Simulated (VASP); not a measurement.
# InPt3 (Yixunite) (Pm-3m) in VASP: notebook

The runs below take InPt3 (Yixunite) through single point, with PBEsol.

Program: VASP 6.6.1. These are calculated values, not measurements. Logs are shortened: lines on timing, memory, paths and dates and some standing lists are left out, and cuts for length are marked.

**1. The cell of the first run**

The structure is cubic, space group Pm-3m (No. 221). Conventional cell: a = 3.988 Å, b = 3.988 Å, c = 3.988 Å, α = 90.00°, β = 90.00°, γ = 90.00°. Within 3.7 Å of In (site symmetry m-3m) lie 12 Pt at 2.82 Å. Pt (site symmetry 4/mmm) has 4 In at 2.82 Å and 8 Pt at 2.82 Å within 3.7 Å.

**2. Single point, PBEsol**

INCAR

```
SYSTEM = InPt3
PREC = Accurate ; ENCUT = 520
EDIFF = 1E-6 ; ISMEAR = -1
SIGMA = 0.1 ; LREAL = .False.
LASPH = .True. ; NELM = 80
ALGO = Normal ; ISIF = 2
LWAVE = .False. ; LCHARG = .True.
GGA = PS ; LELF = .True.
LVHAR = .True. ; NBANDS = 30
```

KPOINTS

```
regular mesh
0
Gamma
  6 6 6
  0 0 0
```

POSCAR

```
InPt3
1.0
    3.9880000000      0.0000000000      0.0000000000
    0.0000000000      3.9880000000      0.0000000000
    0.0000000000      0.0000000000      3.9880000000
In Pt
1 3
Direct
    0.0000000000      0.0000000000      0.0000000000
    0.5000000000      0.5000000000      0.0000000000
    0.0000000000      0.5000000000      0.5000000000
    0.5000000000      0.0000000000      0.5000000000
```

Potentials or basis: VASP PAW PBE potentials, release 64 (In_d, Pt).

Launch:

```bash
$ cat potpaw_PBE.64/In_d/POTCAR potpaw_PBE.64/Pt/POTCAR > POTCAR
$ mpirun -np 1 vasp_std > vasp.out
```

OUTCAR:

```text
SYSTEM = InPt3
   PREC = Accurate
   ENCUT = 520
   EDIFF = 1E-6
   ISMEAR = -1
   LREAL = .False.
   LASPH = .True.
   NELM = 80
   ISIF = 2
   GGA = PS

 ion  position               nearest neighbor table
   1  0.000  0.000  0.000-   2 2.82   3 2.82   4 2.82   3 2.82   4 2.82   2 2.82   3 2.82   3 2.82
                             2 2.82   4 2.82   4 2.82   2 2.82
   2  0.500  0.500  0.000-   1 2.82   3 2.82   4 2.82   3 2.82   4 2.82   1 2.82   4 2.82   4 2.82
                             1 2.82   3 2.82   3 2.82   1 2.82
   3  0.000  0.500  0.500-   1 2.82   2 2.82   4 2.82   1 2.82   2 2.82   1 2.82   4 2.82   1 2.82
                             2 2.82   4 2.82   2 2.82   4 2.82
   4  0.500  0.000  0.500-   1 2.82   2 2.82   3 2.82   1 2.82   2 2.82   2 2.82   3 2.82   2 2.82
                             1 2.82   3 2.82   1 2.82   3 2.82

  LATTYP: Found a simple cubic cell.
 ALAT       =     3.9880000000

  Lattice vectors:

 A1 = (   3.9880000000,   0.0000000000,   0.0000000000)
 A2 = (   0.0000000000,   3.9880000000,   0.0000000000)
 A3 = (   0.0000000000,   0.0000000000,   3.9880000000)

Analysis of symmetry for initial positions (statically):
=====================================================================
 Subroutine PRICEL returns:
 Original cell was already a primitive cell.

 Routine SETGRP: Setting up the symmetry group for a
 simple cubic supercell.

 Subroutine GETGRP returns: Found 48 space group operations
 (whereof 48 operations were pure point group operations)
 out of a pool of 48 trial point group operations.

The static configuration has the point symmetry O_h .

Analysis of symmetry for dynamics (positions and initial velocities):
=====================================================================
 Subroutine PRICEL returns:
 Original cell was already a primitive cell.

 Routine SETGRP: Setting up the symmetry group for a
 simple cubic supercell.

 Subroutine GETGRP returns: Found 48 space group operations
 (whereof 48 operations were pure point group operations)
 out of a pool of 48 trial point group operations.

The dynamic configuration has the point symmetry O_h .

 Subroutine INISYM returns: Found 48 space group operations
 (whereof 48 operations are pure point group operations),
 and found     1 'primitive' translations

----------------------------------------------------------------------------------------

                                     Primitive cell

  volume of cell :      63.4257

  direct lattice vectors                    reciprocal lattice vectors
     3.988000000  0.000000000  0.000000000     0.250752257  0.000000000  0.000000000
     0.000000000  3.988000000  0.000000000     0.000000000  0.250752257  0.000000000
     0.000000000  0.000000000  3.988000000     0.000000000  0.000000000  0.250752257

  length of vectors
     3.988000000  3.988000000  3.988000000     0.250752257  0.250752257  0.250752257

  position of ions in fractional coordinates (direct lattice)
     0.000000000  0.000000000  0.000000000
     0.500000000  0.500000000  0.000000000
     0.000000000  0.500000000  0.500000000
     0.500000000  0.000000000  0.500000000

  ion indices of the primitive-cell ions
   primitive index   ion index
                 1           1
                 2           2
                 3           3
                 4           4

----------------------------------------------------------------------------------------

 KPOINTS: regular mesh

Automatic generation of k-mesh.
 Grid dimensions read from file:
 generate k-points for:    6    6    6

 Generating k-lattice:

  Cartesian coordinates                     Fractional coordinates (reciprocal lattice)
     0.041792043  0.000000000  0.000000000     0.166666667  0.000000000  0.000000000
     0.000000000  0.041792043  0.000000000     0.000000000  0.166666667  0.000000000
     0.000000000  0.000000000  0.041792043     0.000000000  0.000000000  0.166666667

  Length of vectors
     0.041792043  0.041792043  0.041792043

  Shift w.r.t. Gamma in fractional coordinates (k-lattice)
     0.000000000  0.000000000  0.000000000

 Subroutine IBZKPT returns following result:
 ===========================================

 Found     20 irreducible k-points:

 Following reciprocal coordinates:
            Coordinates               Weight
  0.000000  0.000000  0.000000      1.000000
  0.166667  0.000000  0.000000      6.000000
  0.333333  0.000000  0.000000      6.000000
  0.500000  0.000000  0.000000      3.000000
  0.166667  0.166667  0.000000     12.000000
  0.333333  0.166667  0.000000     24.000000
[... 12 lines left out ...]
  0.500000  0.500000  0.333333      6.000000
  0.500000  0.500000  0.500000      1.000000
   k-points           NKPTS =     20   k-points in BZ     NKDIM =     20   number of bands    NBANDS=     30
   number of dos      NEDOS =    301   number of ions     NIONS =      4
   total plane-waves  NPLWV =  27000
   dimension x,y,z NGX =    30 NGY =   30 NGZ =   30
   dimension x,y,z NGXF=    60 NGYF=   60 NGZF=   60
   ions per type =               1   3
   NGX,Y,Z   is equivalent  to a cutoff of  12.51, 12.51, 12.51 a.u.
   NGXF,Y,Z  is equivalent  to a cutoff of  25.01, 25.01, 25.01 a.u.
 SYSTEM =  InPt3
   PREC   = accura    normal or accurate (medium, high low for compatibility)
   ISTART =      0    job   : 0-new  1-cont  2-samecut
   ICHARG =      2    charge: 1-file 2-atom 10-const
   ISPIN  =      1    spin polarized calculation?
   LNONCOLLINEAR =      F non collinear calculations
   LSORBIT =      F    spin-orbit coupling
   LASPH  =      T    aspherical Exc in radial PAW
   ENCUT  =  520.0 eV  38.22 Ry    6.18 a.u.   7.42  7.42  7.42*2*pi/ulx,y,z
   NELM   =     80;   NELMIN=  2; NELMDL= -5     # of ELM steps
   EDIFF  = 0.1E-05   stopping-criterion for ELM
   LREAL  =      F    real-space projection
   EDIFFG = 0.1E-04   stopping-criterion for IOM
   NSW    =      0    number of steps for IOM
   IBRION =     -1    ionic relax: 0-MD 1-quasi-New 2-CG
   NFREE  =      0    steps in history (QN), initial steepest desc. (CG)
   ISIF   =      2    stress and relaxation
   ISYM   =      2    0-nonsym 1-usesym 2-fastsym
   POTIM  = 0.5000    time-step for ionic-motion
   TEBEG  =    0.0;   TEEND  =   0.0 temperature during run
   PSTRESS=    0.0 pullay stress
   NELECT =      43.0000    total number of electrons
   NUPDOWN=      -1.0000    fix difference up-down
   EMIN   =  10.00;   EMAX   =-10.00  energy-range for DOS
   EFERMI =   0.00;   METHOD = LEGACY
   ISMEAR =    -1;   SIGMA  =   0.10  broadening in eV -4-tet -1-fermi 0-gaus
   EFERMI_NEDOS =   21; number of points for ismear=-14 and -15
   IALGO  =     38    algorithm
   IMIX   =      4    mixing-type and parameters
     AMIX     =   0.40;   BMIX     =  1.00
     AMIX_MAG =   1.60;   BMIX_MAG =  1.00
  volume/ion in A,a.u.               =      15.86       107.00
  Fermi-wavevector in a.u.,A,eV,Ry     =   1.438166  2.717741 28.141241  2.068323
  Thomas-Fermi vector in A             =   2.557163
   LORBIT       =      0    0 simple, 1 ext, 2 COOP (PROOUT), +10 PAW based schemes
   GGA     = PS    functional components
   LHFCALC =     F    Hartree Fock is set to
   AEXX    =    0.0000 exact exchange contribution
   IVDW    =     0    specifies the selected vdW correction
   LEPSILON=     F    determine dielectric tensor
   LRPA    =     F    only Hartree local field effects (RPA)
 non-spin polarized calculation
  energy-cutoff  :      520.00
  volume of cell :       63.43
 maximum number of plane-waves:      1743
 NGX is ok and might be reduce to    30
   NGX = 15   NGY = 15   NGZ = 15

 number of electron      43.0000022 magnetization

 Free energy of the ion-electron system (eV)
  ---------------------------------------------------
  ext. energy  EPLUGINS =         0.00000000
  ---------------------------------------------------
  free energy    TOTEN  =       -25.41536021 eV

  energy without entropy =      -25.31794435  energy(sigma->0) =      -25.36665228

 E-fermi :  11.0137     XC(G=0): -13.2375

 val. band max:       10.9918685592   @ k =   0.3333   0.1667   0.0000
 cond. band min:      11.0384167042   @ k =   0.0000   0.0000   0.0000
 fundamental gap:      0.0465481450
 Fermi energy:        11.0136703505

 k-point     1 :       0.0000    0.0000    0.0000
  band No.  band energies     occupation
      1      -3.2731      2.00000
      2      -3.2731      2.00000
      3      -3.2079      2.00000
      4      -3.2079      2.00000
      5      -3.2079      2.00000
      6       0.3687      2.00000
[... 22 lines left out ...]
     29      20.2065      0.00000
     30      20.2065      0.00000

 k-point     2 :       0.1667    0.0000    0.0000
  band No.  band energies     occupation
      1      -3.2549      2.00000
      2      -3.2356      2.00000
      3      -3.2034      2.00000
      4      -3.1914      2.00000
      5      -3.1914      2.00000
      6       0.7024      2.00000
[... 22 lines left out ...]
     29      20.2188      0.00000
     30      20.9595      0.00000

 k-point     3 :       0.3333    0.0000    0.0000
  band No.  band energies     occupation
      1      -3.2189      2.00000
      2      -3.1944      2.00000
      3      -3.1601      2.00000
      4      -3.1579      2.00000
      5      -3.1579      2.00000
      6       1.6674      2.00000
[... 22 lines left out ...]
     29      19.9662      0.00000
     30      20.8593      0.00000

 k-point     4 :       0.5000    0.0000    0.0000
  band No.  band energies     occupation
      1      -3.2009      2.00000
      2      -3.1899      2.00000
      3      -3.1408      2.00000
      4      -3.1408      2.00000
      5      -3.1220      2.00000
      6       2.9579      2.00000
[... 22 lines left out ...]
     29      19.6328      0.00000
     30      21.1718      0.00000

 k-point     5 :       0.1667    0.1667    0.0000
  band No.  band energies     occupation
      1      -3.2369      2.00000
      2      -3.2087      2.00000
      3      -3.1907      2.00000
      4      -3.1853      2.00000
      5      -3.1797      2.00000
      6       1.0277      2.00000
[... 22 lines left out ...]
     29      20.7205      0.00000
     30      21.0234      0.00000
[... 394 lines left out ...]
     29      23.7420      0.00000
     30      23.7420      0.00000

 k-point    18 :       0.5000    0.3333    0.3333
  band No.  band energies     occupation
      1      -3.2363      2.00000
      2      -3.2340      2.00000
      3      -3.2211      2.00000
      4      -3.0896      2.00000
      5      -3.0594      2.00000
      6       3.3995      2.00000
[... 22 lines left out ...]
     29      24.1273      0.00000
     30      24.2146      0.00000

 k-point    19 :       0.5000    0.5000    0.3333
  band No.  band energies     occupation
      1      -3.2652      2.00000
      2      -3.2397      2.00000
      3      -3.2397      2.00000
      4      -3.0808      2.00000
      5      -3.0509      2.00000
      6       3.2834      2.00000
[... 22 lines left out ...]
     29      24.2141      0.00000
     30      25.0363      0.00000

 k-point    20 :       0.5000    0.5000    0.5000
  band No.  band energies     occupation
      1      -3.2712      2.00000
      2      -3.2712      2.00000
      3      -3.2712      2.00000
      4      -3.0588      2.00000
      5      -3.0588      2.00000
      6       3.0993      2.00000
[... 22 lines left out ...]
     29      24.6345      0.00000
     30      24.6347      0.00000

------------------------ aborting loop because EDIFF is reached ----------------------------------------

  FORCE on cell =-STRESS in cart. coord.  units (eV):
  Direction    XX          YY          ZZ          XY          YZ          ZX
  --------------------------------------------------------------------------------------
  -------------------------------------------------------------------------------------
  Total        0.4076757      0.4076757      0.4076757      0.0000000     -0.0000000      0.0000000
  in kB       10.2981680     10.2981680     10.2981680      0.0000000     -0.0000000      0.0000000
  external PRESSURE =      10.2981680 kB  Pullay stress =       0.0000000 kB

 VOLUME and BASIS-vectors are now :
 -----------------------------------------------------------------------------
  energy-cutoff  :      520.00
  volume of cell :       63.43
      direct lattice vectors                 reciprocal lattice vectors
     3.988000000  0.000000000  0.000000000     0.250752257  0.000000000  0.000000000
     0.000000000  3.988000000  0.000000000     0.000000000  0.250752257  0.000000000
     0.000000000  0.000000000  3.988000000     0.000000000  0.000000000  0.250752257

 POSITION                                       TOTAL-FORCE (eV/Angst)
 -----------------------------------------------------------------------------------
      0.00000      0.00000      0.00000         0.000000      0.000000      0.000000
      1.99400      1.99400      0.00000         0.000000      0.000000      0.000000
      0.00000      1.99400      1.99400         0.000000      0.000000      0.000000
      1.99400      0.00000      1.99400         0.000000      0.000000      0.000000
 -----------------------------------------------------------------------------------
    total drift:                                0.000000      0.000000     -0.000000

  FREE ENERGIE OF THE ION-ELECTRON SYSTEM (eV)
  ---------------------------------------------------
  free  energy   TOTEN  =       -25.4153602135 eV

  energy  without entropy=      -25.3179443470  energy(sigma->0) =      -25.36665228
```

Wall time 32 s (1 thread of AMD EPYC 7R43 (Zen 3), shared host); peak memory 0.15 GiB.

Results:

| Item | Value |
| --- | --- |
| Free energy | -25.4154 eV |
| Pressure | 1.0 GPa |

Caveat: the PAW data sets were made with another functional, which shifts forces and pressure a little; spin-orbit coupling is left out, which moves the levels of the heavy elements.

**3. Single point, PBEsol**

INCAR

```
ALGO = Normal ; EDIFF = 1E-7
ENCUT = 520 ; GGA = PS
ISIF = 2 ; ISMEAR = -1
LASPH = T ; LCHARG = F
LREAL = F ; LWAVE = F
NBANDS = 30 ; NELM = 60
PREC = Accurate ; SIGMA = 0.1
```

KPOINTS

```
k-points
0
Gamma
  6 6 6
```

POSCAR is that of step 2.

Potentials or basis: VASP PAW PBE potentials, release 64 (In_d, Pt).

Launch:

```bash
$ cat potpaw_PBE.64/In_d/POTCAR potpaw_PBE.64/Pt/POTCAR > POTCAR
$ mpirun -np 1 vasp_std > vasp.out
```

Wall time 32 s (1 thread of AMD EPYC 7R43 (Zen 3), shared host); peak memory 0.15 GiB.

The run converged. Its results:

| Property | Result |
| --- | --- |
| Free energy | -25.4154 eV |
| Pressure | 1.0 GPa |

Levels at points of the mesh, in eV from the Fermi level:
| k point | band 18 | band 19 | band 20 | band 21 | band 22 | band 23 | band 24 | band 25 | band 26 | band 27 |
| --- | --- | --- | --- | --- | --- | --- | --- | --- | --- | --- |
| (0.00, 0.00, 0.00) | 0.02 | 0.27 | 0.27 | 0.27 | 0.51 | 0.51 | 0.51 | 5.72 | 7.06 | 7.06 |
| (0.50, 0.00, 0.00) | -2.04 | -2.04 | -1.91 | -0.73 | 0.51 | 4.05 | 5.80 | 5.80 | 6.30 | 6.30 |
| (0.50, 0.50, 0.00) | -2.36 | -1.79 | -1.61 | -1.56 | -0.53 | 1.50 | 1.50 | 7.20 | 9.03 | 9.03 |
| (0.50, 0.50, 0.50) | -2.06 | -1.52 | -1.52 | -0.37 | 0.08 | 0.08 | 0.08 | 3.22 | 4.28 | 4.28 |

Caveat: the PAW data sets were made with another functional, which shifts forces and pressure a little; spin-orbit coupling is left out, which moves the levels of the heavy elements.
